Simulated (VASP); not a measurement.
# Ca3AsI3 (I4_132) in VASP: single point with PBEsol

Aim: the single point of Ca3AsI3 with PBEsol.

Program: VASP 6.6.1. These are calculated values, not measurements. Logs are shortened: lines on timing, memory, paths and dates and some standing lists are left out, and cuts for length are marked.

## 1. The cell of the first run

Symmetry: I4_132, No. 214, cubic system. The conventional cell has a = 12.288 Å, b = 12.288 Å, c = 12.288 Å, α = 90.00°, β = 90.00°, γ = 90.00°. Within 3.9 Å of Ca (site symmetry 2) lie 2 As at 2.90 Å and 4 I at 3.14 to 3.26 Å and 1 Ca at 3.84 Å. As (site symmetry 32) has 6 Ca at 2.90 Å within 3.8 Å. Within 4.5 Å of I (site symmetry 2) lie 4 Ca at 3.14 to 3.26 Å and 9 I at 4.19 to 4.42 Å and 3 As at 4.38 to 4.42 Å.

## 2. Single point, PBEsol

File INCAR:

```
SYSTEM = Ca3AsI3
PREC = Accurate
ENCUT = 520
EDIFF = 1E-6
ISMEAR = -1
SIGMA = 0.01
LREAL = Auto
LASPH = .TRUE.
NELM = 80
ALGO = Normal
ISIF = 2
LWAVE = .FALSE.
LCHARG = .FALSE.
GGA = PS
NBANDS = 132
```

File KPOINTS:

```
regular mesh
0
G
  3 3 3
  0 0 0
```

File POSCAR:

```
Ca3AsI3
1.0
   -6.1439088681      6.1439088681      6.1439088681
    6.1439088681     -6.1439088681      6.1439088681
    6.1439088681      6.1439088681     -6.1439088681
Ca As I
12 4 12
Direct
    0.4709058025      0.4854529013      0.2354529013
    0.7500000000      0.2354529013      0.2645470987
    0.7500000000      0.0145470987      0.4854529013
    0.2354529013      0.4709058025      0.4854529013
    0.2645470987      0.7500000000      0.2354529013
    0.0290941975      0.2645470987      0.0145470987
    0.0145470987      0.0290941975      0.2645470987
    0.4854529013      0.7500000000      0.0145470987
    0.4854529013      0.2354529013      0.4709058025
    0.0145470987      0.4854529013      0.7500000000
    0.2645470987      0.0145470987      0.0290941975
    0.2354529013      0.2645470987      0.7500000000
    0.2500000000      0.2500000000      0.2500000000
    0.5000000000      0.0000000000      0.2500000000
    0.0000000000      0.2500000000      0.5000000000
    0.2500000000      0.5000000000      0.0000000000
    0.2500000000      0.7544777439      0.7455222561
    0.5089554877      0.5044777439      0.7544777439
    0.9910445123      0.7455222561      0.9955222561
    0.7455222561      0.2500000000      0.7544777439
    0.9955222561      0.9910445123      0.7455222561
    0.2500000000      0.9955222561      0.5044777439
    0.7544777439      0.5089554877      0.5044777439
    0.5044777439      0.2500000000      0.9955222561
    0.7544777439      0.7455222561      0.2500000000
    0.7455222561      0.9955222561      0.9910445123
    0.9955222561      0.5044777439      0.2500000000
    0.5044777439      0.7544777439      0.5089554877
```

Potentials or basis: VASP PAW PBE potentials, release 64 (Ca_sv, As, I).

Run with:

```sh
$ cat potpaw_PBE.64/Ca_sv/POTCAR potpaw_PBE.64/As/POTCAR potpaw_PBE.64/I/POTCAR > POTCAR
$ mpirun -np 1 vasp_std > vasp.out
```

OUTCAR:

```text
SYSTEM = Ca3AsI3
   PREC = Accurate
   ENCUT = 520
   EDIFF = 1E-6
   ISMEAR = -1
   LREAL = Auto
   LASPH = .TRUE.
   NELM = 80
   ISIF = 2
   GGA = PS

 ion  position               nearest neighbor table
   1  0.471  0.485  0.235-  13 2.90  16 2.90  28 3.14  24 3.14  25 3.26  23 3.26
   2  0.750  0.235  0.265-  14 2.90  15 2.90  23 3.14  26 3.14  24 3.26  27 3.26
   3  0.750  0.015  0.485-  14 2.90  15 2.90  20 3.14  25 3.14  21 3.26  28 3.26
   4  0.235  0.471  0.485-  13 2.90  15 2.90  18 3.14  27 3.14  17 3.26  28 3.26
   5  0.265  0.750  0.235-  14 2.90  16 2.90  19 3.14  28 3.14  27 3.26  22 3.26
   6  0.029  0.265  0.015-  13 2.90  16 2.90  21 3.14  27 3.14  20 3.26  26 3.26
[... 8 lines left out ...]
  15  0.000  0.250  0.500-   4 2.90   7 2.90   2 2.90   3 2.90  10 2.90  12 2.90
  16  0.250  0.500  0.000-   1 2.90   6 2.90   5 2.90   8 2.90  10 2.90  12 2.90
  17  0.250  0.754  0.746-   8 3.14  10 3.14   4 3.26  11 3.26
  18  0.509  0.504  0.754-   4 3.14  12 3.14   8 3.26   9 3.26
  19  0.991  0.746  0.996-  11 3.14   5 3.14  10 3.26   7 3.26
  20  0.746  0.250  0.754-   3 3.14  10 3.14   9 3.26   6 3.26
  21  0.996  0.991  0.746-   6 3.14  12 3.14   3 3.26  11 3.26
  22  0.250  0.996  0.504-   7 3.14   9 3.14   5 3.26  12 3.26
  23  0.754  0.509  0.504-   9 3.14   2 3.14  10 3.26   1 3.26
  24  0.504  0.250  0.996-   1 3.14  11 3.14   2 3.26  12 3.26
  25  0.754  0.746  0.250-   3 3.14   8 3.14   7 3.26   1 3.26
  26  0.746  0.996  0.991-   7 3.14   2 3.14   8 3.26   6 3.26
  27  0.996  0.504  0.250-   4 3.14   6 3.14   5 3.26   2 3.26
  28  0.504  0.754  0.509-   1 3.14   5 3.14   3 3.26   4 3.26

  LATTYP: Found a body centered cubic cell.
 ALAT       =    12.2878177362

  Lattice vectors:

 A1 = (  -6.1439088681,   6.1439088681,   6.1439088681)
 A2 = (   6.1439088681,  -6.1439088681,   6.1439088681)
 A3 = (   6.1439088681,   6.1439088681,  -6.1439088681)

Analysis of symmetry for initial positions (statically):
=====================================================================
 Subroutine PRICEL returns:
 Original cell was already a primitive cell.

 Routine SETGRP: Setting up the symmetry group for a
 body centered cubic supercell.

 Subroutine GETGRP returns: Found 24 space group operations
 (whereof  3 operations were pure point group operations)
 out of a pool of 48 trial point group operations.

The static configuration has the point symmetry C_3 .
 The point group associated with its full space group is O   .

Analysis of symmetry for dynamics (positions and initial velocities):
=====================================================================
 Subroutine PRICEL returns:
 Original cell was already a primitive cell.

[... 146 lines left out ...]
   ISYM   =      2    0-nonsym 1-usesym 2-fastsym
   POTIM  = 0.5000    time-step for ionic-motion
   TEBEG  =    0.0;   TEEND  =   0.0 temperature during run
   PSTRESS=    0.0 pullay stress
   NELECT =     224.0000    total number of electrons
   NUPDOWN=      -1.0000    fix difference up-down
   EMIN   =  10.00;   EMAX   =-10.00  energy-range for DOS
   EFERMI =   0.00;   METHOD = LEGACY
   ISMEAR =    -1;   SIGMA  =   0.01  broadening in eV -4-tet -1-fermi 0-gaus
   EFERMI_NEDOS =   21; number of points for ismear=-14 and -15
   IALGO  =     38    algorithm
   IMIX   =      4    mixing-type and parameters
     AMIX     =   0.40;   BMIX     =  1.00
     AMIX_MAG =   1.60;   BMIX_MAG =  1.00
  volume/ion in A,a.u.               =      33.13       223.58
  Fermi-wavevector in a.u.,A,eV,Ry     =   1.019435  1.926452 14.139815  1.039247
  Thomas-Fermi vector in A             =   2.152948
   LORBIT       =      0    0 simple, 1 ext, 2 COOP (PROOUT), +10 PAW based schemes
   GGA     = PS    functional components
   LHFCALC =     F    Hartree Fock is set to
   AEXX    =    0.0000 exact exchange contribution
   IVDW    =     0    specifies the selected vdW correction
   LEPSILON=     F    determine dielectric tensor
   LRPA    =     F    only Hartree local field effects (RPA)
 non-spin polarized calculation
  energy-cutoff  :      520.00
  volume of cell :      927.67
 maximum number of plane-waves:     25010
   NGX = 39   NGY = 39   NGZ = 39

 number of electron     224.0000002 magnetization

 Free energy of the ion-electron system (eV)
  ---------------------------------------------------
  ext. energy  EPLUGINS =         0.00000000
  ---------------------------------------------------
  free energy    TOTEN  =      -109.99085948 eV

  energy without entropy =     -109.99085948  energy(sigma->0) =     -109.99085948

 E-fermi :   3.2144     XC(G=0):  -8.6862

 val. band max:        2.9580350458   @ k =   0.0000   0.0000   0.0000
 cond. band min:       4.8063769092   @ k =   0.0000   0.0000   0.0000
 fundamental gap:      1.8483418634
 Fermi energy:         3.2143580578

 k-point     1 :       0.0000    0.0000    0.0000
  band No.  band energies     occupation
      1     -37.0445      2.00000
      2     -37.0407      2.00000
      3     -37.0407      2.00000
      4     -37.0407      2.00000
      5     -37.0394      2.00000
      6     -37.0394      2.00000
[... 497 lines left out ...]
    123       6.7147      0.00000
    124       6.7283      0.00000
 [bands above 124 left out]

------------------------ aborting loop because EDIFF is reached ----------------------------------------

  FORCE on cell =-STRESS in cart. coord.  units (eV):
  Direction    XX          YY          ZZ          XY          YZ          ZX
  --------------------------------------------------------------------------------------
  -------------------------------------------------------------------------------------
  Total        0.6525657      0.6525657      0.6525657     -0.0000000     -0.0000000      0.0000000
  in kB        1.1270432      1.1270432      1.1270432     -0.0000000     -0.0000000      0.0000000
  external PRESSURE =       1.1270432 kB  Pullay stress =       0.0000000 kB

 VOLUME and BASIS-vectors are now :
 -----------------------------------------------------------------------------
  energy-cutoff  :      520.00
  volume of cell :      927.67
      direct lattice vectors                 reciprocal lattice vectors
    -6.143908868  6.143908868  6.143908868     0.000000000  0.081381415  0.081381415
     6.143908868 -6.143908868  6.143908868     0.081381415  0.000000000  0.081381415
     6.143908868  6.143908868 -6.143908868     0.081381415  0.081381415  0.000000000

 POSITION                                       TOTAL-FORCE (eV/Angst)
 -----------------------------------------------------------------------------------
      1.53598      1.35723      4.42918        -0.000000      0.009082      0.009082
     -1.53598      4.78668      4.42918        -0.000000     -0.009082      0.009082
     -1.53598      7.50113      1.71473        -0.000000      0.009082     -0.009082
      4.42918      1.53598      1.35723         0.009082      0.000000      0.009082
      4.42918     -1.53598      4.78668         0.009082      0.000000     -0.009082
      1.53598     -1.35723      1.71473        -0.000000     -0.009082     -0.009082
[... 20 lines left out ...]
     -1.48096      4.55291      7.67989         0.008543     -0.008543      0.000000
      4.66295      1.59100      4.60793         0.008543      0.008543      0.000000
 -----------------------------------------------------------------------------------
    total drift:                               -0.000000      0.000000      0.000000

  FREE ENERGIE OF THE ION-ELECTRON SYSTEM (eV)
  ---------------------------------------------------
  free  energy   TOTEN  =      -109.9908594810 eV

  energy  without entropy=     -109.9908594810  energy(sigma->0) =     -109.99085948
```

OSZICAR:

```text
N       E                     dE             d eps       ncg     rms          rms(c)
DAV:   1     0.207032792706E+04    0.20703E+04   -0.99827E+04  1104   0.151E+03
DAV:   2     0.836475340197E+02   -0.19867E+04   -0.19348E+04  1272   0.403E+02
DAV:   3    -0.999700809356E+02   -0.18362E+03   -0.18126E+03  1388   0.977E+01
DAV:   4    -0.114051091930E+03   -0.14081E+02   -0.14054E+02  1720   0.268E+01
DAV:   5    -0.115353327808E+03   -0.13022E+01   -0.13019E+01  1832   0.597E+00    0.160E+01
DAV:   6    -0.110827594116E+03    0.45257E+01   -0.71893E+00  1360   0.685E+00    0.963E+00
DAV:   7    -0.110043238740E+03    0.78436E+00   -0.13562E+01  1224   0.649E+00    0.283E+00
DAV:   8    -0.110030016207E+03    0.13223E-01   -0.18075E+00  1224   0.260E+00    0.272E+00
DAV:   9    -0.110014198036E+03    0.15818E-01   -0.22672E-01  1320   0.109E+00    0.971E-01
DAV:  10    -0.109989530339E+03    0.24668E-01   -0.24349E-01  1320   0.760E-01    0.617E-01
DAV:  11    -0.109990855213E+03   -0.13249E-02   -0.17646E-02  1576   0.260E-01    0.385E-01
DAV:  12    -0.109991048185E+03   -0.19297E-03   -0.99617E-03  1240   0.146E-01    0.320E-01
DAV:  13    -0.109990815433E+03    0.23275E-03   -0.20754E-03  1360   0.815E-02    0.935E-02
DAV:  14    -0.109990849276E+03   -0.33842E-04   -0.28716E-04  1448   0.276E-02    0.682E-02
DAV:  15    -0.109990856210E+03   -0.69348E-05   -0.39474E-05  1232   0.130E-02    0.403E-02
DAV:  16    -0.109990858554E+03   -0.23440E-05   -0.34725E-05  1096   0.109E-02    0.825E-03
DAV:  17    -0.109990859481E+03   -0.92673E-06   -0.46540E-06  1048   0.435E-03
   1 F= -.10999086E+03 E0= -.10999086E+03  d E =-.454765E-12
```

stdout:

```text
POSCAR found type information on POSCAR CaAsI
 POSCAR found :  3 types and      28 ions
 scaLAPACK will be used
 -----------------------------------------------------------------------------
|                                                                             |
|                                                                             |
|     You enforced a specific xc type in the INCAR file but a different       |
|     I HOPE YOU KNOW WHAT YOU ARE DOING!                                     |
|                                                                             |
 -----------------------------------------------------------------------------

 LDA part: xc-table for (Slater+PW92), standard interpolation
 POSCAR, INCAR and KPOINTS ok, starting setup
 FFT: planning ... GRIDC
 FFT: planning ... GRID_SOFT
 FFT: planning ... GRID
 WAVECAR not read
 entering main loop
```

It took 18 min on 1 thread of AMD EPYC 7R43 (Zen 3), shared host; peak memory 1.1 GiB.

Results:

| Quantity | Value |
| --- | --- |
| Free energy | -109.9909 eV |
| Pressure | 0.1 GPa |
| Largest force | 0.013 eV/Å |
| Band gap on the k mesh | 1.85 eV |

Forces on the atoms (eV/Å):
```
Ca   0.000  0.009  0.009
Ca   0.000 -0.009  0.009
Ca   0.000  0.009 -0.009
Ca   0.009  0.000  0.009
Ca   0.009  0.000 -0.009
Ca   0.000 -0.009 -0.009
Ca  -0.009  0.000 -0.009
Ca  -0.009  0.000  0.009
Ca   0.009  0.009  0.000
Ca   0.009 -0.009  0.000
Ca  -0.009 -0.009  0.000
Ca  -0.009  0.009  0.000
As   0.000  0.000  0.000
As   0.000  0.000  0.000
As   0.000  0.000  0.000
As   0.000  0.000  0.000
I    0.000 -0.009  0.009
I    0.000  0.009  0.009
I    0.000 -0.009 -0.009
I    0.009  0.000 -0.009
I   -0.009  0.000 -0.009
I    0.000  0.009 -0.009
I    0.009  0.000  0.009
I   -0.009  0.000  0.009
I   -0.009  0.009  0.000
I   -0.009 -0.009  0.000
I    0.009 -0.009  0.000
I    0.009  0.009  0.000
```

Caveat: the PAW data sets were made with another functional, which shifts forces and pressure a little; spin-orbit coupling is left out, which moves the levels of the heavy elements; an odd mesh through Γ misses points on the zone boundary, where band edges can lie.
